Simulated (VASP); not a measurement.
# Mg24AsH47 (a cell with a defect) in VASP: further runs

The runs below take Mg24AsH47 (a cell with a defect) through single point, with HSE06.

Program: VASP 6.6.1. These are calculated values, not measurements. Logs are shortened: lines on timing, memory, paths and dates and some standing lists are left out, and cuts for length are marked.

### 1 The cell of the first run

The cell holds a defect, 72 atoms: a = 8.954 Å, b = 8.954 Å, c = 9.023 Å, α = 90.00°, β = 90.00°, γ = 90.00°.

### 2 Single point, HSE06, collinear spin, zero start

POSCAR

```
Mg24AsH47
1.0
    8.9538920200      0.0000000000      0.0000000000
    0.0000000000      8.9538920200      0.0000000000
    0.0000000000      0.0000000000      9.0228971400
Mg H As
24 47 1
Direct
    0.2536640550      0.2426853649      0.1629380764
   -0.0005024754      0.0012524970      0.0013783864
    0.2391960913      0.2609128004      0.4963108219
   -0.0045621250     -0.0026938925      0.3328152116
    0.2495612830      0.2408449881      0.8316559775
    0.0019293885     -0.0128169152      0.6728841254
    0.2574175369      0.7496320825      0.1632766311
    0.0028977427      0.5005710881     -0.0007095283
    0.2979181819      0.8464333121      0.4992096968
    0.0067161149      0.4963640932      0.3351255894
    0.2464573352      0.7451812654      0.8266461319
    0.0128915943      0.5135322545      0.6634869904
    0.7496545715      0.2494532447      0.1627904865
    0.5048001721     -0.0080543286     -0.0029856877
    0.7898646493      0.2721111848      0.5011706736
    0.5099422532      0.0266459815      0.3241964180
    0.7553432337      0.2521423738      0.8355102609
    0.5180380151      0.0177653465      0.6717765496
    0.7496061136      0.7464786709      0.1657943707
    0.4970906510      0.5015801636     -0.0027705777
    0.7414661864      0.7448340104      0.4976489978
    0.4976915295      0.4821560414      0.3290956461
    0.7531866671      0.7436572110      0.8321512334
    0.5061528410      0.4832018571      0.6676468761
    0.3581921769      0.3359931162     -0.0036256745
    0.3927545240      0.0818752270      0.1522725481
    0.1392594113      0.1655978690      0.0003726388
    0.1159753156      0.4097931454      0.1686317404
    0.3872679410      0.2888395826      0.3250261947
    0.3778661463      0.0700817682      0.5009682752
    0.1425577408      0.1547711849      0.3291450456
    0.0293987578      0.3494292167      0.4980198049
    0.3748913026      0.3069082400      0.6676597198
    0.4004931971      0.0889894515      0.8379236464
    0.1406839287      0.1563036136      0.6654021575
    0.1164357830      0.4153889111      0.8291176622
    0.3653787508      0.8298212462     -0.0055557602
    0.3932376294      0.5829199594      0.1625079038
    0.1483481919      0.6573022222      0.0015800183
    0.1077496818      0.9117871926      0.1661010769
    0.3727977421      0.8617015519      0.3093355298
    0.1413175474      0.6676626678      0.3218614478
    0.1034504777      0.9116857467      0.4992959490
    0.3731421464      0.8592622475      0.6889685834
    0.3907437576      0.5824872465      0.8288796458
    0.0751333305      0.7062066738      0.7205097568
    0.1220778129      0.9314718518      0.8439148180
    0.8642068310      0.3337997693      0.0020761448
    0.8880020631      0.0845368169      0.1658342381
    0.6414866555      0.1619807306     -0.0012292416
    0.6092679297      0.4115525318      0.1591841866
    0.8499861173      0.3516228294      0.3141334866
    0.8955900169      0.0866350338      0.5031486862
    0.6603157977      0.1668396582      0.3393476188
    0.6193422312      0.4103403739      0.4973974815
    0.8574534203      0.3532333086      0.6839064789
    0.8883541865      0.0843661810      0.8344480508
    0.6537119059      0.1732966010      0.6605967122
    0.6101212270      0.4100782096      0.8383585278
    0.8629873448      0.8321087939     -0.0020012493
    0.8942935560      0.5875276194      0.1661496166
    0.6358053132      0.6673759005     -0.0009991196
    0.6183930305      0.9179693276      0.1658441548
    0.8558113553      0.8347481293      0.3347552986
    0.8872250764      0.5841650655      0.4980772922
    0.6344732166      0.6579119185      0.3298548616
    0.5985034782      0.9106129745      0.4962164592
    0.8430536635      0.8432124638      0.6627394232
    0.8766626291      0.5719599785      0.8421690158
    0.6359638515      0.6581169331      0.6662747809
    0.6206876402      0.9154322963      0.8329878046
    0.2718282623      0.5651261822      0.4968652450
```

INCAR.step1

```
SYSTEM = Mg24AsH47
ALGO = Normal ; EDIFF = 1E-5
ENCUT = 520 ; GGA = PE
ISIF = 2 ; ISMEAR = -1
ISPIN = 2 ; LASPH = .True.
LORBIT = 11 ; LREAL = Auto
LUSENCCL = .False. ; LWAVE = .True.
MAGMOM = 0 0 0 0 0 0 0 0 0 0 0 0 0 0 0 0 0 0 0 0 0 0 0 0 0 0 0 0 0 0 0 0 0 0 0 0 0 0 0 0 0 0 0 0 0 0 0 0 0 0 0 0 0 0 0 0 0 0 0 0 0 0 0 0 0 0 0 0 0 0 0 0 ; NBANDS = 96
NELECT = 102.0 ; NELM = 150
NUPDOWN = 0.0 ; PREC = Accurate
SIGMA = 0.01
```

INCAR.step2

```
SYSTEM = Mg24AsH47
ALGO = Normal ; EDIFF = 1E-6
ENCUT = 520 ; GGA = PE
HFSCREEN = 0.2079 ; ISIF = 2
ISMEAR = -1 ; ISPIN = 2
ISTART = 1 ; LASPH = .True.
LCHARG = .True. ; LELF = .True.
LHFCALC = .True. ; LORBIT = 11
LREAL = Auto ; LUSENCCL = .False.
LVHAR = .True. ; LWAVE = .False.
MAGMOM = 0 0 0 0 0 0 0 0 0 0 0 0 0 0 0 0 0 0 0 0 0 0 0 0 0 0 0 0 0 0 0 0 0 0 0 0 0 0 0 0 0 0 0 0 0 0 0 0 0 0 0 0 0 0 0 0 0 0 0 0 0 0 0 0 0 0 0 0 0 0 0 0 ; NBANDS = 96
NELECT = 102.0 ; NELM = 150
NUPDOWN = 0.0 ; PREC = Accurate
PRECFOCK = Fast ; SIGMA = 0.01
```

KPOINTS

```
k-points
0
Gamma
  1 1 1
  0 0 0
```

Potentials or basis: VASP PAW PBE potentials, release 64 (Mg, H, As).

Command:

```console
cat potpaw_PBE.64/Mg/POTCAR potpaw_PBE.64/H/POTCAR potpaw_PBE.64/As/POTCAR > POTCAR
cp INCAR.step1 INCAR
mpirun -np 1 vasp_gam > vasp.out
cp INCAR.step2 INCAR
mpirun -np 1 vasp_gam > vasp.out
```

OUTCAR:

```text
SYSTEM = Mg24AsH47
   EDIFF = 1E-6
   ENCUT = 520
   GGA = PE
   HFSCREEN = 0.2079
   ISIF = 2
   ISMEAR = -1
   ISPIN = 2
   ISTART = 1
   LASPH = .True.
   LHFCALC = .True.
   LORBIT = 11
   LREAL = Auto
   NELECT = 102.0
   NELM = 150
   NUPDOWN = 0.0
   PREC = Accurate
   PRECFOCK = Fast

 ion  position               nearest neighbor table
   1  0.254  0.243  0.163-  26 1.91  27 1.92  29 1.93  28 1.94  25 1.96  31 1.96   5 2.99   3 3.02
                            16 3.34  22 3.41   2 3.46  14 3.51  20 3.52  10 3.53   4 3.54   8 3.54
   2  0.999  0.001  0.001-  47 1.90  27 1.93  49 1.94  60 1.95  40 1.95  57 1.95   6 2.97   4 2.99
                             5 3.46   1 3.46  13 3.47  17 3.47  19 3.52  23 3.54   7 3.54  11 3.55
   3  0.239  0.261  0.496-  31 1.98  35 2.00  33 2.01  32 2.04  29 2.05  30 2.11  72 2.74   1 3.02
                             5 3.03  10 3.30  12 3.39  22 3.40  24 3.47   4 3.54  16 3.56   6 3.61
   4  0.995  0.997  0.333-  64 1.92  31 1.93  43 1.94  53 1.95  49 1.95  40 1.96   2 2.99   6 3.07
                             9 3.38  15 3.43  19 3.49  13 3.51  21 3.53   3 3.54   1 3.54   7 3.57
   5  0.250  0.241  0.832-  34 1.92  27 1.94  35 1.94  33 1.95  36 1.97  25 1.97   1 2.99   3 3.03
                            18 3.44   2 3.46   6 3.48  24 3.49  14 3.52   8 3.55  20 3.55  12 3.57
   6  0.002  0.987  0.673-  68 1.92  43 1.93  47 1.95  35 1.96  57 1.98  53 2.01   2 2.97   4 3.07
                             9 3.33  11 3.38  23 3.43   5 3.48  15 3.54  21 3.56  17 3.56   3 3.61
   7  0.257  0.750  0.163-  42 1.91  38 1.93  39 1.94  37 1.94  41 1.95  40 1.98  11 3.04   9 3.17
                            20 3.43  14 3.44   8 3.52   2 3.54  10 3.55  22 3.55   4 3.57  16 3.66
   8  0.003  0.501  0.999-  39 1.91  69 1.92  48 1.94  61 1.95  36 1.99  28 2.01  10 3.03  12 3.03
                            11 3.46  23 3.47  17 3.47  19 3.50   7 3.52  13 3.52   1 3.54   5 3.55
   9  0.298  0.846  0.499-  43 1.84  44 1.84  41 1.84  30 2.13  72 2.53  18 2.94  16 2.95  11 3.12
                             7 3.17   6 3.33   4 3.38
  10  0.007  0.496  0.335-  52 1.92  28 1.95  42 1.95  65 1.98  32 1.98  61 2.00  72 2.85  12 2.97
                             8 3.03  15 3.17   3 3.30   1 3.53   7 3.55  13 3.55  19 3.56  21 3.57
  11  0.246  0.745  0.827-  46 1.84  45 1.95  44 1.97  39 1.97  37 2.00  47 2.01   7 3.04   9 3.12
                            12 3.29   6 3.38   8 3.46  20 3.49  14 3.55   2 3.55  24 3.60
  12  0.013  0.514  0.663-  46 1.88  36 1.97  65 1.97  56 2.01  69 2.09  32 2.10  72 2.80  10 2.97
                             8 3.03  15 3.29  11 3.29   3 3.39  23 3.46  21 3.53   5 3.57  17 3.63
  13  0.750  0.249  0.163-  52 1.87  51 1.92  49 1.93  54 1.93  48 1.93  50 1.93  17 2.95  15 3.08
                            16 3.27  22 3.42   2 3.47   4 3.51  14 3.52   8 3.52  20 3.53  10 3.55
  14  0.505  0.992  0.997-  26 1.90  37 1.91  34 1.92  71 1.93  63 1.95  50 1.95  18 2.95  16 2.97
                             7 3.44  19 3.46  23 3.48   1 3.51  13 3.52   5 3.52  17 3.55  11 3.55
  15  0.790  0.272  0.501-  56 1.90  52 1.91  53 1.91  55 1.97  58 2.08  54 2.09  32 2.25  17 3.04
                            13 3.08  10 3.17  12 3.29   4 3.43  24 3.50   6 3.54  22 3.58
  16  0.510  0.027  0.324-  54 1.85  41 1.93  26 1.94  63 1.98  30 2.02  67 2.03   9 2.95  14 2.97
                            18 3.14  13 3.27   1 3.34   3 3.56  19 3.60  21 3.62   7 3.66
  17  0.755  0.252  0.836-  56 1.88  57 1.92  59 1.92  48 1.93  58 1.95  50 1.96  13 2.95  15 3.04
                            18 3.33  24 3.40   8 3.47   2 3.47  20 3.53  14 3.55   6 3.56  12 3.63
  18  0.518  0.018  0.672-  58 1.85  44 1.93  34 1.94  71 1.95  67 1.99  30 2.04   9 2.94  14 2.95
                            16 3.14  17 3.33   5 3.44  21 3.53  23 3.54
  19  0.750  0.746  0.166-  61 1.92  63 1.93  62 1.95  64 1.96  66 1.97  60 1.98  21 3.00  23 3.01
                            14 3.46   4 3.49  20 3.50   8 3.50   2 3.52  10 3.56  22 3.59  16 3.60
[... 22 lines left out ...]
  ---------------------------------------------------
  free energy    TOTEN  =      -232.97606765 eV

  energy without entropy =     -232.97606765  energy(sigma->0) =     -232.97606765

 E-fermi :   2.7387     XC(G=0):  -7.2548

 val. band max:        2.4953618717   @ k =   0.0000   0.0000   0.0000
 cond. band min:       4.2000453347   @ k =   0.0000   0.0000   0.0000
 fundamental gap:      1.7046834629
 Fermi energy:         2.7386559796

 spin component 1

 k-point     1 :       0.0000    0.0000    0.0000
  band No.  band energies     occupation
      1      -9.1499      1.00000
      2      -8.0885      1.00000
      3      -6.8128      1.00000
      4      -6.6621      1.00000
      5      -6.6540      1.00000
      6      -6.5392      1.00000
[... 55 lines left out ...]
     62       5.2424      0.00000
     63       5.2761      0.00000
 Fermi energy:         2.7386559796

 spin component 2

 k-point     1 :       0.0000    0.0000    0.0000
  band No.  band energies     occupation
      1      -9.1499      1.00000
      2      -8.0885      1.00000
      3      -6.8128      1.00000
      4      -6.6621      1.00000
      5      -6.6540      1.00000
      6      -6.5392      1.00000
[... 55 lines left out ...]
     62       5.2424      0.00000
     63       5.2761      0.00000
 [bands above 63 left out]

------------------------ aborting loop because EDIFF is reached ----------------------------------------

  FORCE on cell =-STRESS in cart. coord.  units (eV):
  Direction    XX          YY          ZZ          XY          YZ          ZX
  --------------------------------------------------------------------------------------
  -------------------------------------------------------------------------------------
  Total        9.1197969     14.7901939     16.2474122     -1.3163299     -1.5213017      2.0558709
  in kB       20.1988217     32.7578008     35.9852952     -2.9154501     -3.3694284      4.5534096
  external PRESSURE =      29.6473059 kB  Pullay stress =       0.0000000 kB

 VOLUME and BASIS-vectors are now :
 -----------------------------------------------------------------------------
  energy-cutoff  :      520.00
  volume of cell :      723.39
      direct lattice vectors                 reciprocal lattice vectors
     8.953892020  0.000000000  0.000000000     0.111683277  0.000000000  0.000000000
     0.000000000  8.953892020  0.000000000     0.000000000  0.111683277  0.000000000
     0.000000000  0.000000000  9.022897140     0.000000000  0.000000000  0.110829148

 POSITION                                       TOTAL-FORCE (eV/Angst)
 -----------------------------------------------------------------------------------
      2.27128      2.17298      1.47017         0.018553      0.160608      0.035394
      8.94939      0.01121      0.01244         0.160146     -0.107863      0.120750
      2.14174      2.33619      4.47816         0.137133      0.595193      0.197311
      8.91304      8.92977      3.00296         0.166080     -0.215122     -0.090874
      2.23454      2.15650      7.50395         0.204952      0.213651     -0.214878
      0.01728      8.83913      6.07136         0.059511     -0.022610     -0.043188
[... 64 lines left out ...]
      5.55757      8.19668      7.51596        -0.079318      0.005109      0.015471
      2.43392      5.06008      4.48316         1.594462     -0.643564      0.989664
 -----------------------------------------------------------------------------------
    total drift:                               -0.013811      0.033093      0.020158

  FREE ENERGIE OF THE ION-ELECTRON SYSTEM (eV)
  ---------------------------------------------------
  free  energy   TOTEN  =      -232.9760676473 eV

  energy  without entropy=     -232.9760676472  energy(sigma->0) =     -232.97606765

 total charge

# of ion       s       p       d       tot
------------------------------------------
    1        0.151   0.162   0.044   0.357
    2        0.153   0.163   0.044   0.360
    3        0.135   0.142   0.044   0.321
    4        0.147   0.156   0.043   0.346
    5        0.148   0.158   0.042   0.349
    6        0.144   0.152   0.042   0.339
[... 64 lines left out ...]
   71        0.582   0.002   0.000   0.584
   72        1.237   1.727   0.018   2.982
--------------------------------------------------
tot         31.990   5.624   1.059  38.673

 magnetization (x)

# of ion       s       p       d       tot
------------------------------------------
    1        0.000  -0.000   0.000  -0.000
    2       -0.000  -0.000  -0.000  -0.000
    3       -0.000  -0.000  -0.000  -0.000
    4        0.000   0.000   0.000   0.000
    5        0.000   0.000  -0.000   0.000
    6       -0.000  -0.000  -0.000  -0.000
[... 64 lines left out ...]
   71       -0.000   0.000   0.000  -0.000
   72       -0.000  -0.000   0.000  -0.000
--------------------------------------------------
tot         -0.000  -0.000  -0.000  -0.000
```

It took 6 min on 1 × NVIDIA H100 80GB with 1 thread of Intel Xeon Platinum 8481C at 2.70GHz (Sapphire Rapids), shared host; peak memory 1.6 GiB.

What came out:

```yaml
Free_energy: -232.9761 eV
Largest_force: 1.984 eV/Å
Net_moment: 0.00 μB per cell
Valence_electrons_inside_the_program's_atomic_spheres: Mg 0.36, 0.32, 0.35, 0.34, 0.39, 0.37 (each value once); H 0.58, 0.59, 0.57, 0.55, 0.60 (each value once); As 2.98
```

Forces in eV/Å, atoms in the order of the input:
```
Mg   0.019  0.161  0.035
Mg   0.160 -0.108  0.121
Mg   0.137  0.595  0.197
Mg   0.166 -0.215 -0.091
Mg   0.205  0.214 -0.215
Mg   0.060 -0.023 -0.043
Mg  -0.529 -0.424  0.502
Mg   0.154  0.156  0.126
Mg  -0.202 -0.645 -0.230
Mg   0.645  0.582 -0.035
Mg   0.017 -0.379 -0.153
Mg   0.375  0.043 -0.132
Mg   0.068  0.133  0.063
Mg  -0.066 -0.019 -0.047
Mg   0.046  0.175 -0.003
Mg  -0.169 -0.061  0.003
Mg  -0.023  0.136 -0.065
Mg  -0.176  0.090  0.050
Mg   0.123 -0.167  0.050
Mg  -0.240  0.094 -0.069
Mg  -0.016 -0.162 -0.008
Mg  -0.451  0.221  0.368
Mg  -0.021 -0.124 -0.048
Mg  -0.827  0.149 -0.339
H   -0.092 -0.108  0.079
H    0.176 -0.008 -0.006
H    0.034 -0.025 -0.021
H   -0.130 -0.112 -0.119
H   -0.074 -0.124 -0.104
H    0.142 -0.072 -0.044
H    0.143  0.022  0.041
H   -0.157 -0.066 -0.006
H   -0.028 -0.545  0.340
H    0.133 -0.092  0.085
H    0.053 -0.048 -0.006
H   -0.161 -0.065  0.140
H   -0.032  0.104  0.009
H    0.156 -0.010 -0.159
H    0.087  0.051 -0.135
H   -0.184  0.337 -0.190
H   -0.001  0.145  0.009
H   -0.936  0.663 -1.418
H   -0.074  0.122  0.072
H   -0.135  0.101  0.023
H    0.173  0.028  0.383
H   -0.051  0.059  0.108
H   -0.109  0.079 -0.003
H   -0.080 -0.070 -0.020
H    0.055  0.081  0.022
H    0.150 -0.022 -0.007
H   -0.036 -0.091  0.018
H   -0.119 -0.105  0.004
H    0.030 -0.022 -0.021
H   -0.031 -0.078 -0.074
H    0.160 -0.158 -0.029
H   -0.148 -0.080 -0.007
H    0.141 -0.006 -0.003
H    0.094 -0.137  0.052
H    0.010 -0.066  0.018
H   -0.129  0.061 -0.019
H   -0.180 -0.051 -0.168
H    0.135  0.028  0.021
H   -0.088  0.025 -0.037
H   -0.169  0.082 -0.011
H    0.006  0.072  0.047
H    0.182  0.072 -0.030
H   -0.091  0.044  0.025
H   -0.029  0.054  0.022
H    0.010  0.044  0.017
H    0.223  0.108  0.059
H   -0.079  0.005  0.015
As   1.594 -0.644  0.990
```

Caveat: the k points lie up to 0.70 Å⁻¹ apart; the cell carries a net charge on a neutralising background, which shifts energy and pressure; the cell is charged against a uniform background, so pressure and absolute levels hang on convention; the PAW data sets were made with another functional, which shifts forces and pressure a little; the total moment is fixed, so each spin has its own Fermi level.

(Part 1 of 2 ends here.)
